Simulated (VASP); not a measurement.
## SmZn: equation of state with PBE

The system is SmZn.

```xyz
2
Lattice="3.6220 0.0000 0.0000 0.0000 3.6220 0.0000 0.0000 0.0000 3.6220" Properties=species:S:1:pos:R:3 pbc="T T T"
Sm    0.0000    0.0000    0.0000
Zn    1.8110    1.8110    1.8110
```

| Property | Result |
| --- | --- |
| Program | VASP 6.6.1 |
| Task | equation of state |
| Functional | PBE |
| Potentials or basis | VASP PAW PBE potentials, release 64 (Sm, Zn) |
| Cutoff | 520 eV |
| k mesh | 7 × 7 × 7 |
| Occupations | fermi-dirac, width 0.05 eV |
| Spin | collinear spin, ferromagnetic start |
| Starting moments | [5.0, 0.0] μB |

```json
{
  "Equilibrium volume": "25.69 Å³/atom (rough: see the caveat)",
  "Bulk modulus": "37 GPa (rough)"
}
```

Energy against volume, from the lowest point:
```
volume (Å³/atom)  energy (meV/atom)
          22.333              62.70
          22.808              44.20
          23.283              29.37
          23.758              17.81
          24.233               9.26
          24.709               3.40
          25.184               0.00
```

All runs of the series together: 4.7 min on 1 thread of AMD EPYC 9R45 96-Core Processor (Zen 5), with other jobs on the host.

Caveat: the magnetic or orbital state may not be the lowest; the minimum lies near or beyond the end of the volumes run; without U or exact exchange the f levels are misplaced, which can shift volumes. The state reached can hang on the start; a lower one may exist.
